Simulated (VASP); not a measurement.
# Si3N4 (P6_3/m) in VASP: single point with r2SCAN

Aim: the single point of Si3N4 with r2SCAN.

Program: VASP 6.6.1. These are calculated values, not measurements. Logs are shortened: lines on timing, memory, paths and dates and some standing lists are left out, and cuts for length are marked.

## Step 1: The cell of the first run

It takes space group P6_3/m (No. 176, hexagonal). Conventional cell: a = 7.663 Å, b = 7.663 Å, c = 2.926 Å, α = 90.00°, β = 90.00°, γ = 120.00°. Si (site symmetry m) has 4 N at 1.74 to 1.75 Å within 2.3 Å. N (site symmetry -6) has 3 Si at 1.74 Å within 2.3 Å. N (site symmetry m) has 3 Si at 1.75 Å within 2.3 Å.

## Step 2: Single point, r2SCAN

The input, POSCAR:

```
Si3N4
1.0
    7.6633883346      0.0000000000      0.0000000000
   -3.8316941673      6.6366889768      0.0000000000
    0.0000000000      0.0000000000      5.8522779955
Si N
12 16
Direct
    0.2310993364      0.8249884716      0.3750000000
    0.4061108648      0.2310993364      0.1250000000
    0.8249884716      0.5938891352      0.1250000000
    0.1750115284      0.4061108648      0.3750000000
    0.5938891352      0.7689006636      0.3750000000
    0.7689006636      0.1750115284      0.1250000000
    0.2310993364      0.8249884716      0.8750000000
    0.4061108648      0.2310993364      0.6250000000
    0.8249884716      0.5938891352      0.6250000000
    0.1750115284      0.4061108648      0.8750000000
    0.5938891352      0.7689006636      0.8750000000
    0.7689006636      0.1750115284      0.6250000000
    0.3333333333      0.6666666667      0.3750000000
    0.6666666667      0.3333333333      0.1250000000
    0.9691753813      0.6699950340      0.3750000000
    0.2991803472      0.9691753813      0.1250000000
    0.6699950340      0.7008196528      0.1250000000
    0.3300049660      0.2991803472      0.3750000000
    0.0308246187      0.3300049660      0.1250000000
    0.7008196528      0.0308246187      0.3750000000
    0.3333333333      0.6666666667      0.8750000000
    0.6666666667      0.3333333333      0.6250000000
    0.9691753813      0.6699950340      0.8750000000
    0.2991803472      0.9691753813      0.6250000000
    0.6699950340      0.7008196528      0.6250000000
    0.3300049660      0.2991803472      0.8750000000
    0.0308246187      0.3300049660      0.6250000000
    0.7008196528      0.0308246187      0.8750000000
```

The input, INCAR.step1:

```
PREC = Accurate ; ENCUT = 520
ISMEAR = 0 ; SIGMA = 0.01
LREAL = Auto ; LASPH = T
NELM = 80 ; NBANDS = 84
GGA = PE ; ALGO = Normal
EDIFF = 1E-4 ; LWAVE = T
LCHARG = F
```

The input, INCAR.step2:

```
PREC = Accurate ; ENCUT = 520
EDIFF = 1E-6 ; ISMEAR = 0
SIGMA = 0.01 ; LREAL = Auto
LASPH = T ; NELM = 80
ALGO = Normal ; ISIF = 2
LWAVE = F ; LCHARG = T
METAGGA = R2SCAN ; LMIXTAU = T
LELF = T ; LVHAR = T
NBANDS = 84 ; ISTART = 1
```

The input, KPOINTS:

```
Automatic mesh
0
Gamma
  1 1 1
  0.25 0.25 0.25
```

Potentials or basis: VASP PAW PBE potentials, release 64 (Si, N).

Launch:

```
> cat potpaw_PBE.64/Si/POTCAR potpaw_PBE.64/N/POTCAR > POTCAR
> cp INCAR.step1 INCAR
> mpirun -np 1 vasp_std > vasp.out
> cp INCAR.step2 INCAR
> mpirun -np 1 vasp_std > vasp.out
```

OUTCAR:

```text
PREC = Accurate
   ENCUT = 520
   EDIFF = 1E-6
   ISMEAR = 0
   LREAL = Auto
   LASPH = T
   NELM = 80
   ISIF = 2
   METAGGA = R2SCAN
   ISTART = 1

 ion  position               nearest neighbor table
   1  0.231  0.825  0.375-  13 1.74  15 1.75  16 1.75  24 1.75   7 2.93   7 2.93   4 3.02   5 3.02
                             8 3.07   2 3.07   9 3.07   3 3.07
   2  0.406  0.231  0.125-  14 1.74  16 1.75  18 1.75  26 1.75   8 2.93   8 2.93   3 3.02   6 3.02
                             1 3.07   7 3.07  10 3.07   4 3.07
   3  0.825  0.594  0.125-  14 1.74  17 1.75  15 1.75  23 1.75   9 2.93   9 2.93   6 3.02   2 3.02
                             1 3.07   7 3.07  11 3.07   5 3.07
   4  0.175  0.406  0.375-  13 1.74  18 1.75  19 1.75  27 1.75  10 2.93  10 2.93   1 3.02   5 3.02
                            12 3.07   6 3.07   8 3.07   2 3.07
   5  0.594  0.769  0.375-  13 1.74  20 1.75  17 1.75  25 1.75  11 2.93  11 2.93   4 3.02   1 3.02
                            12 3.07   6 3.07   9 3.07   3 3.07
   6  0.769  0.175  0.125-  14 1.74  19 1.75  20 1.75  28 1.75  12 2.93  12 2.93   3 3.02   2 3.02
                             5 3.07  11 3.07  10 3.07   4 3.07
   7  0.231  0.825  0.875-  21 1.74  23 1.75  16 1.75  24 1.75   1 2.93   1 2.93  10 3.02  11 3.02
                             8 3.07   2 3.07   9 3.07   3 3.07
   8  0.406  0.231  0.625-  22 1.74  24 1.75  18 1.75  26 1.75   2 2.93   2 2.93   9 3.02  12 3.02
                             7 3.07   1 3.07   4 3.07  10 3.07
   9  0.825  0.594  0.625-  22 1.74  25 1.75  23 1.75  15 1.75   3 2.93   3 2.93  12 3.02   8 3.02
[... 30 lines left out ...]
 A1 = (   7.6633883346,   0.0000000000,   0.0000000000)
 A2 = (  -3.8316941673,   6.6366889768,   0.0000000000)
 A3 = (   0.0000000000,   0.0000000000,   5.8522779955)

Analysis of symmetry for initial positions (statically):
=====================================================================
 Subroutine PRICEL returns following result:

  LATTYP: Found a hexagonal cell.
 ALAT       =     7.6633883346
 C/A-ratio  =     0.3818335794

  Lattice vectors:

 A1 = (   7.6633883346,   0.0000000000,   0.0000000000)
 A2 = (  -3.8316941673,   6.6366889768,   0.0000000000)
 A3 = (   0.0000000000,   0.0000000000,   2.9261389977)

   2 primitive cells build up your supercell.

 Routine SETGRP: Setting up the symmetry group for a
 hexagonal supercell.

 Subroutine GETGRP returns: Found 12 space group operations
 (whereof  6 operations were pure point group operations)
 out of a pool of 24 trial point group operations.

The static configuration has the point symmetry S_6 .
 The point group associated with its full space group is C_6h.

Analysis of symmetry for dynamics (positions and initial velocities):
=====================================================================
 Subroutine PRICEL returns following result:

  LATTYP: Found a hexagonal cell.
 ALAT       =     7.6633883346
 C/A-ratio  =     0.3818335794

  Lattice vectors:

 A1 = (   7.6633883346,   0.0000000000,   0.0000000000)
 A2 = (  -3.8316941673,   6.6366889768,   0.0000000000)
 A3 = (   0.0000000000,   0.0000000000,   2.9261389977)

   2 primitive cells build up your supercell.

 Routine SETGRP: Setting up the symmetry group for a
 hexagonal supercell.

 Subroutine GETGRP returns: Found 12 space group operations
 (whereof  6 operations were pure point group operations)
 out of a pool of 24 trial point group operations.

The dynamic configuration has the point symmetry S_6 .
 The point group associated with its full space group is C_6h.

 Subroutine INISYM returns: Found 12 space group operations
 (whereof  6 operations are pure point group operations),
 and found     2 'primitive' translations

----------------------------------------------------------------------------------------

                                     Primitive cell

  volume of cell :     148.8220

  direct lattice vectors                    reciprocal lattice vectors
     7.663388335  0.000000000  0.000000000     0.130490581  0.075338772  0.000000000
    -3.831694167  6.636688977  0.000000000     0.000000000  0.150677545  0.000000000
     0.000000000  0.000000000  2.926138998     0.000000000  0.000000000  0.341747265

  length of vectors
     7.663388335  7.663388335  2.926138998     0.150677545  0.150677545  0.341747265
[... 22 lines left out ...]
                 4           4
                 5           5
                 6           6
                 7          13
                 8          14
                 9          15
                10          16
                11          17
                12          18
                13          19
                14          20

----------------------------------------------------------------------------------------

 KPOINTS: Automatic mesh

Automatic generation of k-mesh.
 Grid dimensions read from file:
 generate k-points for:    1    1    1

 Generating k-lattice:

  Cartesian coordinates                     Fractional coordinates (reciprocal lattice)
     0.130490581  0.075338772  0.000000000     1.000000000 -0.000000000  0.000000000
     0.000000000  0.150677545  0.000000000     0.000000000  1.000000000  0.000000000
     0.000000000  0.000000000  0.170873633     0.000000000  0.000000000  1.000000000

  Length of vectors
     0.150677545  0.150677545  0.170873633

  Shift w.r.t. Gamma in fractional coordinates (k-lattice)
     0.250000000  0.250000000  0.250000000

 Subroutine IBZKPT returns following result:
 ===========================================

 Found      1 irreducible k-points:

 Following reciprocal coordinates:
            Coordinates               Weight
  0.250000  0.250000  0.250000     12.000000
   k-points           NKPTS =      1   k-points in BZ     NKDIM =      1   number of bands    NBANDS=     84
   number of dos      NEDOS =    301   number of ions     NIONS =     28
   total plane-waves  NPLWV = 172800
   dimension x,y,z NGX =    60 NGY =   60 NGZ =   48
   dimension x,y,z NGXF=   120 NGYF=  120 NGZF=   96
   ions per type =              12  16
   NGX,Y,Z   is equivalent  to a cutoff of  13.02, 13.02, 13.64 a.u.
   NGXF,Y,Z  is equivalent  to a cutoff of  26.03, 26.03, 27.27 a.u.
 SYSTEM =  unknown system
   PREC   = accura    normal or accurate (medium, high low for compatibility)
   ISTART =      1    job   : 0-new  1-cont  2-samecut
   ICHARG =      0    charge: 1-file 2-atom 10-const
   ISPIN  =      1    spin polarized calculation?
   LNONCOLLINEAR =      F non collinear calculations
   LSORBIT =      F    spin-orbit coupling
   LASPH  =      T    aspherical Exc in radial PAW
   ENCUT  =  520.0 eV  38.22 Ry    6.18 a.u.  14.25 14.25 10.88*2*pi/ulx,y,z
   NELM   =     80;   NELMIN=  2; NELMDL=  0     # of ELM steps
   EDIFF  = 0.1E-05   stopping-criterion for ELM
   LREAL  =      T    real-space projection
   EDIFFG = 0.1E-04   stopping-criterion for IOM
   NSW    =      0    number of steps for IOM
   IBRION =     -1    ionic relax: 0-MD 1-quasi-New 2-CG
   NFREE  =      0    steps in history (QN), initial steepest desc. (CG)
   ISIF   =      2    stress and relaxation
   ISYM   =      2    0-nonsym 1-usesym 2-fastsym
   POTIM  = 0.5000    time-step for ionic-motion
   TEBEG  =    0.0;   TEEND  =   0.0 temperature during run
   PSTRESS=    0.0 pullay stress
   NELECT =     128.0000    total number of electrons
   NUPDOWN=      -1.0000    fix difference up-down
   EMIN   =  10.00;   EMAX   =-10.00  energy-range for DOS
   EFERMI =   0.00;   METHOD = LEGACY
   ISMEAR =     0;   SIGMA  =   0.01  broadening in eV -4-tet -1-fermi 0-gaus
   EFERMI_NEDOS =   21; number of points for ismear=-14 and -15
   IALGO  =     38    algorithm
   IMIX   =      4    mixing-type and parameters
     AMIX     =   0.40;   BMIX     =  1.00
     AMIX_MAG =   1.60;   BMIX_MAG =  1.00
  volume/ion in A,a.u.               =      10.63        71.74
  Fermi-wavevector in a.u.,A,eV,Ry     =   1.235698  2.335131 20.775416  1.526950
  Thomas-Fermi vector in A             =   2.370337
   LORBIT       =      0    0 simple, 1 ext, 2 COOP (PROOUT), +10 PAW based schemes
   METAGGA = R2SCAN    functional components
   LHFCALC =     F    Hartree Fock is set to
   AEXX    =    0.0000 exact exchange contribution
   IVDW    =     0    specifies the selected vdW correction
   LEPSILON=     F    determine dielectric tensor
   LRPA    =     F    only Hartree local field effects (RPA)
 non-spin polarized calculation
 Gauss-broadening in eV      SIGMA  =   0.01
  energy-cutoff  :      520.00
  volume of cell :      297.64
 maximum number of plane-waves:      8005
 NGX is ok and might be reduce to    56
   NGX = 29   NGY = 29   NGZ = 21

 number of electron     127.9999987 magnetization

 Free energy of the ion-electron system (eV)
  ---------------------------------------------------
  ext. energy  EPLUGINS =         0.00000000
  ---------------------------------------------------
  free energy    TOTEN  =      -288.45539406 eV

  energy without entropy =     -288.45539406  energy(sigma->0) =     -288.45539406

 E-fermi :   5.8891     XC(G=0): -11.2739

 val. band max:        5.7987859331   @ k =   0.2500   0.2500   0.2500
 cond. band min:      11.7847233762   @ k =   0.2500   0.2500   0.2500
 fundamental gap:      5.9859374430
 Fermi energy:         5.8891284579

 k-point     1 :       0.2500    0.2500    0.2500
  band No.  band energies     occupation
      1     -12.0831      2.00000
      2     -11.6232      2.00000
      3     -11.5387      2.00000
      4     -10.8312      2.00000
      5     -10.5123      2.00000
      6     -10.4897      2.00000
[... 68 lines left out ...]
     75      13.1411      0.00000
     76      13.3656      0.00000
 [bands above 76 left out]

------------------------ aborting loop because EDIFF is reached ----------------------------------------

  FORCE on cell =-STRESS in cart. coord.  units (eV):
  Direction    XX          YY          ZZ          XY          YZ          ZX
  --------------------------------------------------------------------------------------
  -------------------------------------------------------------------------------------
  Total       -9.6262271     -9.6262271    -12.2222712      0.0000015      0.0000000      0.0000000
  in kB      -51.8166626    -51.8166626    -65.7908128      0.0000082      0.0000000      0.0000000
  external PRESSURE =     -56.4747127 kB  Pullay stress =       0.0000000 kB

 VOLUME and BASIS-vectors are now :
 -----------------------------------------------------------------------------
  energy-cutoff  :      520.00
  volume of cell :      297.64
      direct lattice vectors                 reciprocal lattice vectors
     7.663388335  0.000000000  0.000000000     0.130490581  0.075338772  0.000000000
    -3.831694167  6.636688977  0.000000000     0.000000000  0.150677545  0.000000000
     0.000000000  0.000000000  5.852277995     0.000000000  0.000000000  0.170873633

 POSITION                                       TOTAL-FORCE (eV/Angst)
 -----------------------------------------------------------------------------------
     -1.39010      5.47519      2.19460        -0.000110     -0.040683     -0.000000
      2.22668      1.53373      0.73153         0.035178     -0.020437     -0.000000
      4.04661      3.94146      0.73153        -0.035288     -0.020246      0.000000
     -0.21491      2.69523      2.19460         0.035288      0.020246     -0.000000
      1.60501      5.10295      2.19460        -0.035178      0.020437      0.000000
      5.22179      1.16150      0.73153         0.000110      0.040683      0.000000
[... 20 lines left out ...]
     -1.02826      2.19014      3.65767        -0.002340      0.019511      0.000000
      5.25254      0.20457      5.12074        -0.018067      0.007729      0.000000
 -----------------------------------------------------------------------------------
    total drift:                                0.000000      0.000000      0.000000

  FREE ENERGIE OF THE ION-ELECTRON SYSTEM (eV)
  ---------------------------------------------------
  free  energy   TOTEN  =      -288.4553940585 eV

  energy  without entropy=     -288.4553940585  energy(sigma->0) =     -288.45539406
```

It took 3.3 min on 1 thread of Intel Xeon Platinum 8259CL at 2.50GHz (Skylake/Cascade Lake), shared host; peak memory 0.45 GiB.

Results:

* Free energy: -288.4554 eV
* Pressure: -5.6 GPa
* Largest force: 0.041 eV/Å

Forces on the atoms (eV/Å):
```
Si   0.000 -0.041  0.000
Si   0.035 -0.020  0.000
Si  -0.035 -0.020  0.000
Si   0.035  0.020  0.000
Si  -0.035  0.020  0.000
Si   0.000  0.041  0.000
Si   0.000 -0.041  0.000
Si   0.035 -0.020  0.000
Si  -0.035 -0.020  0.000
Si   0.035  0.020  0.000
Si  -0.035  0.020  0.000
Si   0.000  0.041  0.000
N    0.000  0.000  0.000
N    0.000  0.000  0.000
N    0.002 -0.020  0.000
N    0.018 -0.008  0.000
N   -0.016 -0.012  0.000
N    0.016  0.012  0.000
N   -0.002  0.020  0.000
N   -0.018  0.008  0.000
N    0.000  0.000  0.000
N    0.000  0.000  0.000
N    0.002 -0.020  0.000
N    0.018 -0.008  0.000
N   -0.016 -0.012  0.000
N    0.016  0.012  0.000
N   -0.002  0.020  0.000
N   -0.018  0.008  0.000
```

Caveat: the k points lie up to 1.07 Å⁻¹ apart; the PAW data sets were made with another functional, which shifts forces and pressure a little.
